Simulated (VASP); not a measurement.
# Ca3GeN (P4mm) in VASP: single point with PBEsol

Aim: the single point of Ca3GeN with PBEsol.

Everything below comes from runs of VASP 6.6.1. Logs are shortened: lines on timing, memory, paths and dates and some standing lists are left out, and cuts for length are marked.

### Step 1. The cell of the first run

The structure is tetragonal, space group P4mm (No. 99). The conventional cell has a = 4.757 Å, b = 4.757 Å, c = 4.757 Å, α = 90.00°, β = 90.00°, γ = 90.00°. Within 2.9 Å of Ca (site symmetry 4mm) lie 2 N at 2.19 to 2.57 Å. Within 3.2 Å of Ca (site symmetry 2mm) lie 2 N at 2.39 Å. Within 4.4 Å of Ge (site symmetry 4mm) lie 12 Ca at 3.36 Å and 8 N at 4.01 to 4.23 Å. Within 2.9 Å of N (site symmetry 4mm) lie 6 Ca at 2.19 to 2.57 Å.

### Step 2. Single point, PBEsol (all N atoms moved +0.188 Å, as atom 5 along Cartesian [1 0 0])

INCAR reads:

```
ALGO = Normal ; EDIFF = 1E-6
ENCUT = 520 ; GGA = PS
ISIF = 2 ; ISMEAR = 0
LASPH = True ; LCHARG = False
LREAL = False ; LWAVE = False
NBANDS = 32 ; NELM = 80
PREC = Accurate ; SIGMA = 0.15
```

KPOINTS reads:

```
k-points
0
Gamma
  10 10 10
```

POSCAR reads:

```
Ca3GeN
1.0
    4.7573000000      0.0000000000      0.0000000000
    0.0000000000      4.7573000000      0.0000000000
    0.0000000000      0.0000000000      4.7573000000
Ca Ge N
3 1 1
Direct
    0.0000000000      0.5000000000      0.5000000000
    0.5000000000      0.0000000000      0.5000000000
    0.5000000000      0.5000000000      0.0000000000
    0.0000000000      0.0000000000      0.0000000000
    0.5394131125      0.5000000000      0.5000000000
```

Potentials or basis: VASP PAW PBE potentials, release 64 (Ca_sv, Ge_d, N).

Command:

```bash
> cat potpaw_PBE.64/Ca_sv/POTCAR potpaw_PBE.64/Ge_d/POTCAR potpaw_PBE.64/N/POTCAR > POTCAR
> mpirun -np 1 vasp_std > vasp.out
```

OUTCAR:

```text
EDIFF = 1E-6
   ENCUT = 520
   GGA = PS
   ISIF = 2
   ISMEAR = 0
   LASPH = True
   LREAL = False
   NELM = 80
   PREC = Accurate

 ion  position               nearest neighbor table
   1  0.000  0.500  0.500-   5 2.19
   2  0.500  0.000  0.500-   5 2.39   5 2.39
   3  0.500  0.500  0.000-   5 2.39   5 2.39
   4  0.000  0.000  0.000-
   5  0.539  0.500  0.500-   1 2.19   2 2.39   3 2.39   3 2.39   2 2.39

  LATTYP: Found a simple cubic cell.
 ALAT       =     4.7573000000

  Lattice vectors:

 A1 = (   4.7573000000,   0.0000000000,   0.0000000000)
 A2 = (   0.0000000000,   4.7573000000,   0.0000000000)
 A3 = (   0.0000000000,   0.0000000000,   4.7573000000)

Analysis of symmetry for initial positions (statically):
=====================================================================
 Subroutine PRICEL returns:
 Original cell was already a primitive cell.

 Routine SETGRP: Setting up the symmetry group for a
 simple cubic supercell.

 Subroutine GETGRP returns: Found  8 space group operations
 (whereof  8 operations were pure point group operations)
 out of a pool of 48 trial point group operations.

The static configuration has the point symmetry C_4v.

Analysis of symmetry for dynamics (positions and initial velocities):
=====================================================================
 Subroutine PRICEL returns:
 Original cell was already a primitive cell.

 Routine SETGRP: Setting up the symmetry group for a
 simple cubic supercell.

 Subroutine GETGRP returns: Found  8 space group operations
 (whereof  8 operations were pure point group operations)
 out of a pool of 48 trial point group operations.

The dynamic configuration has the point symmetry C_4v.

 Subroutine INISYM returns: Found  8 space group operations
 (whereof  8 operations are pure point group operations),
 and found     1 'primitive' translations

----------------------------------------------------------------------------------------

                                     Primitive cell

  volume of cell :     107.6668

  direct lattice vectors                    reciprocal lattice vectors
     4.757300000  0.000000000  0.000000000     0.210203267  0.000000000  0.000000000
     0.000000000  4.757300000  0.000000000     0.000000000  0.210203267  0.000000000
[... 91 lines left out ...]
   EDIFF  = 0.1E-05   stopping-criterion for ELM
   LREAL  =      F    real-space projection
   EDIFFG = 0.1E-04   stopping-criterion for IOM
   NSW    =      0    number of steps for IOM
   IBRION =     -1    ionic relax: 0-MD 1-quasi-New 2-CG
   NFREE  =      0    steps in history (QN), initial steepest desc. (CG)
   ISIF   =      2    stress and relaxation
   ISYM   =      2    0-nonsym 1-usesym 2-fastsym
   POTIM  = 0.5000    time-step for ionic-motion
   TEBEG  =    0.0;   TEEND  =   0.0 temperature during run
   PSTRESS=    0.0 pullay stress
   NELECT =      49.0000    total number of electrons
   NUPDOWN=      -1.0000    fix difference up-down
   EMIN   =  10.00;   EMAX   =-10.00  energy-range for DOS
   EFERMI =   0.00;   METHOD = LEGACY
   ISMEAR =     0;   SIGMA  =   0.15  broadening in eV -4-tet -1-fermi 0-gaus
   EFERMI_NEDOS =   21; number of points for ismear=-14 and -15
   IALGO  =     38    algorithm
   IMIX   =      4    mixing-type and parameters
     AMIX     =   0.40;   BMIX     =  1.00
     AMIX_MAG =   1.60;   BMIX_MAG =  1.00
  volume/ion in A,a.u.               =      21.53       145.31
  Fermi-wavevector in a.u.,A,eV,Ry     =   1.259253  2.379643 21.575004  1.585718
  Thomas-Fermi vector in A             =   2.392822
   LORBIT       =      0    0 simple, 1 ext, 2 COOP (PROOUT), +10 PAW based schemes
   GGA     = PS    functional components
   LHFCALC =     F    Hartree Fock is set to
   AEXX    =    0.0000 exact exchange contribution
   IVDW    =     0    specifies the selected vdW correction
   LEPSILON=     F    determine dielectric tensor
   LRPA    =     F    only Hartree local field effects (RPA)
 non-spin polarized calculation
 Gauss-broadening in eV      SIGMA  =   0.15
  energy-cutoff  :      520.00
  volume of cell :      107.67
 maximum number of plane-waves:      2945
 NGX is ok and might be reduce to    36
   NGX = 17   NGY = 17   NGZ = 17

 number of electron      48.9999992 magnetization

 Free energy of the ion-electron system (eV)
  ---------------------------------------------------
  ext. energy  EPLUGINS =         0.00000000
  ---------------------------------------------------
  free energy    TOTEN  =       -23.83570899 eV

  energy without entropy =      -23.79176284  energy(sigma->0) =      -23.81373592

 E-fermi :   3.1293     XC(G=0):  -9.8062

 val. band max:        3.1273356602   @ k =   0.2000   0.1000   0.3000
 cond. band min:       3.1306731012   @ k =   0.1000   0.0000   0.5000
 fundamental gap:      0.0033374410
 Fermi energy:         3.1292741835

 k-point     1 :       0.0000    0.0000    0.0000
  band No.  band energies     occupation
      1     -36.3970      2.00000
      2     -36.3147      2.00000
      3     -36.1806      2.00000
      4     -19.9896      2.00000
      5     -19.9890      2.00000
      6     -19.9890      2.00000
[... 829 lines left out ...]
     31       7.9346      0.00000
     32       8.0435      0.00000

 [... further k-points ...]

------------------------ aborting loop because EDIFF is reached ----------------------------------------

  FORCE on cell =-STRESS in cart. coord.  units (eV):
  Direction    XX          YY          ZZ          XY          YZ          ZX
  --------------------------------------------------------------------------------------
  -------------------------------------------------------------------------------------
  Total        1.1677212     -0.1096624     -0.1096624      0.0000000      0.0000000      0.0000000
  in kB       17.3767329     -1.6318740     -1.6318740      0.0000000      0.0000000      0.0000000
  external PRESSURE =       4.7043283 kB  Pullay stress =       0.0000000 kB

 VOLUME and BASIS-vectors are now :
 -----------------------------------------------------------------------------
  energy-cutoff  :      520.00
  volume of cell :      107.67
      direct lattice vectors                 reciprocal lattice vectors
     4.757300000  0.000000000  0.000000000     0.210203267  0.000000000  0.000000000
     0.000000000  4.757300000  0.000000000     0.000000000  0.210203267  0.000000000
     0.000000000  0.000000000  4.757300000     0.000000000  0.000000000  0.210203267

 POSITION                                       TOTAL-FORCE (eV/Angst)
 -----------------------------------------------------------------------------------
      0.00000      2.37865      2.37865         0.697047     -0.000000      0.000000
      2.37865      0.00000      2.37865         0.190678     -0.000000      0.000000
      2.37865      2.37865      0.00000         0.190678     -0.000000      0.000000
      0.00000      0.00000      0.00000         0.089843     -0.000000      0.000000
      2.56615      2.37865      2.37865        -1.168245      0.000000     -0.000000
 -----------------------------------------------------------------------------------
    total drift:                                0.000040      0.000000      0.000001

  FREE ENERGIE OF THE ION-ELECTRON SYSTEM (eV)
  ---------------------------------------------------
  free  energy   TOTEN  =       -23.8357089908 eV

  energy  without entropy=      -23.7917628413  energy(sigma->0) =      -23.81373592
```

OSZICAR:

```text
N       E                     dE             d eps       ncg     rms          rms(c)
DAV:   1     0.533149600037E+03    0.53315E+03   -0.23768E+04  9296   0.235E+03
DAV:   2     0.448338412248E+02   -0.48832E+03   -0.47120E+03  8152   0.704E+02
DAV:   3    -0.234668361394E+02   -0.68301E+02   -0.67040E+02 12048   0.168E+02
DAV:   4    -0.281472105886E+02   -0.46804E+01   -0.46516E+01 11200   0.477E+01
DAV:   5    -0.284236414377E+02   -0.27643E+00   -0.27626E+00 14088   0.940E+00    0.117E+01
DAV:   6    -0.241753538967E+02    0.42483E+01   -0.27297E+01  9952   0.180E+01    0.598E+00
DAV:   7    -0.239533313567E+02    0.22202E+00   -0.27993E+00 10176   0.651E+00    0.288E+00
DAV:   8    -0.238409910143E+02    0.11234E+00   -0.68867E-01 10104   0.433E+00    0.650E-01
DAV:   9    -0.238377969215E+02    0.31941E-02   -0.67519E-02 12512   0.133E+00    0.446E-01
DAV:  10    -0.238371112576E+02    0.68566E-03   -0.37648E-02 11080   0.924E-01    0.179E-01
DAV:  11    -0.238356095924E+02    0.15017E-02   -0.84430E-03 10160   0.593E-01    0.826E-02
DAV:  12    -0.238357297153E+02   -0.12012E-03   -0.67290E-04 11792   0.161E-01    0.208E-02
DAV:  13    -0.238357089402E+02    0.20775E-04   -0.15722E-04 10896   0.851E-02    0.765E-03
DAV:  14    -0.238357090692E+02   -0.12893E-06   -0.11293E-05  9792   0.242E-02    0.365E-03
DAV:  15    -0.238357089908E+02    0.78385E-07   -0.13820E-06  7032   0.905E-03
   1 F= -.23835709E+02 E0= -.23813736E+02  d E =-.439461E-01
```

stdout:

```text
POSCAR found type information on POSCAR CaGeN
 POSCAR found :  3 types and       5 ions
 scaLAPACK will be used
 -----------------------------------------------------------------------------
|                                                                             |
|                                                                             |
|     You enforced a specific xc type in the INCAR file but a different       |
|     I HOPE YOU KNOW WHAT YOU ARE DOING!                                     |
|                                                                             |
 -----------------------------------------------------------------------------

 LDA part: xc-table for (Slater+PW92), standard interpolation
 POSCAR, INCAR and KPOINTS ok, starting setup
 FFT: planning ... GRIDC
 FFT: planning ... GRID_SOFT
 FFT: planning ... GRID
 WAVECAR not read
 entering main loop
```

Run time: 2.3 min. Hardware: 1 thread of Intel Xeon 6975P-C (Granite Rapids), shared host; peak memory 0.49 GiB.

Results:

```yaml
Free_energy: -23.8357 eV
Pressure: 0.5 GPa
Largest_force: 1.168 eV/Å
Band_gap_on_the_k_mesh: zero (an odd number of electrons rules out a gap without spin polarisation)
```

Forces on the atoms (eV/Å):
```
Ca   0.697  0.000  0.000
Ca   0.191  0.000  0.000
Ca   0.191  0.000  0.000
Ge   0.090  0.000  0.000
N   -1.168  0.000  0.000
```

Levels at points of the mesh, in eV from the Fermi level:
```csv
k point,band 23,band 24,band 25,band 26,band 27,band 28
"(0.00, 0.00, 0.00)",1.02,1.02,1.04,1.16,1.17,2.13
"(0.50, 0.00, 0.00)",-0.85,0.05,0.05,2.30,2.68,3.24
"(0.00, 0.50, 0.00)",-0.69,0.02,0.02,2.25,2.74,3.24
"(0.50, 0.50, 0.00)",-0.78,-0.77,-0.14,3.10,3.44,3.46
"(0.00, 0.50, 0.50)",-0.76,-0.76,-0.15,3.13,3.45,3.45
"(0.50, 0.50, 0.50)",-0.69,-0.67,-0.67,2.76,2.84,2.84
```

Caveat: the cell differs from its parent crystal (all N atoms moved +0.188 Å, as atom 5 along Cartesian [1 0 0]); the PAW data sets were made with another functional, which shifts forces and pressure a little.
